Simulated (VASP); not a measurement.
## TiOs: single point with r2SCAN

Crystal: TiOs.

```xyz
4
Lattice="6.1600 0.0000 0.0000 0.0000 3.0800 0.0000 0.0000 0.0000 3.0800" Properties=species:S:1:pos:R:3 pbc="T T T"
Ti    1.4924    1.5382    1.5354
Ti    4.5845    1.4689    1.5919
Os    0.0248   -0.0001   -0.0023
Os    3.0761    0.0185   -0.0096
```

```yaml
Program: VASP 6.6.1
Task: single point
Functional: r2SCAN
Potentials_or_basis: VASP PAW PBE potentials, release 64 (Ti_sv, Os)
Cutoff: 520 eV
k_mesh: 3 × 6 × 6
Occupations: fermi-dirac, width 0.08 eV
Spin: no spin polarisation
Dipole_correction: no
Further_INCAR_settings: ALGO = Normal; EDIFF = 1e-07; NBANDS = 28
```

```yaml
Pressure: 1.7 GPa
Largest_force: 0.787 eV/Å
Band_gap_on_the_k_mesh: zero (band 20 reaches 10.15 eV, above the bottom of band 21 at 9.04 eV)
```

Forces on the atoms (eV/Å):
```
Ti   0.588  0.049  0.016
Ti   0.203  0.615 -0.447
Os  -0.694 -0.181  0.146
Os  -0.098 -0.483  0.285
```

Stress tensor (GPa, compression positive):
```
 1.70  0.16 -0.11
 0.16  1.65 -0.22
-0.11 -0.22  1.75
```

Levels at points of the mesh, in eV from the Fermi level:
```
           k point  band 17  band 18  band 19  band 20  band 21  band 22  band 23  band 24
(0.00, 0.00, 0.00)    -1.63    -1.58    -1.57    -0.80    -0.45     0.61     0.65     1.93
(0.00, 0.50, 0.00)    -2.01    -0.79    -0.48     0.46     0.62     0.65     0.80     1.20
(0.00, 0.00, 0.50)    -2.01    -0.77    -0.49     0.51     0.62     0.65     0.78     1.18
(0.00, 0.50, 0.50)    -1.78    -1.77     0.62     0.66     1.15     1.24     1.37     1.37
```

It took 2.5 min on 1 thread of Intel(R) Xeon(R) 6975P-C (Granite Rapids), on a shared host, peak memory 0.22 GiB.

Caveat: the PAW data sets were made with another functional, which shifts forces and pressure a little; spin-orbit coupling is left out, which moves the levels of the heavy elements.
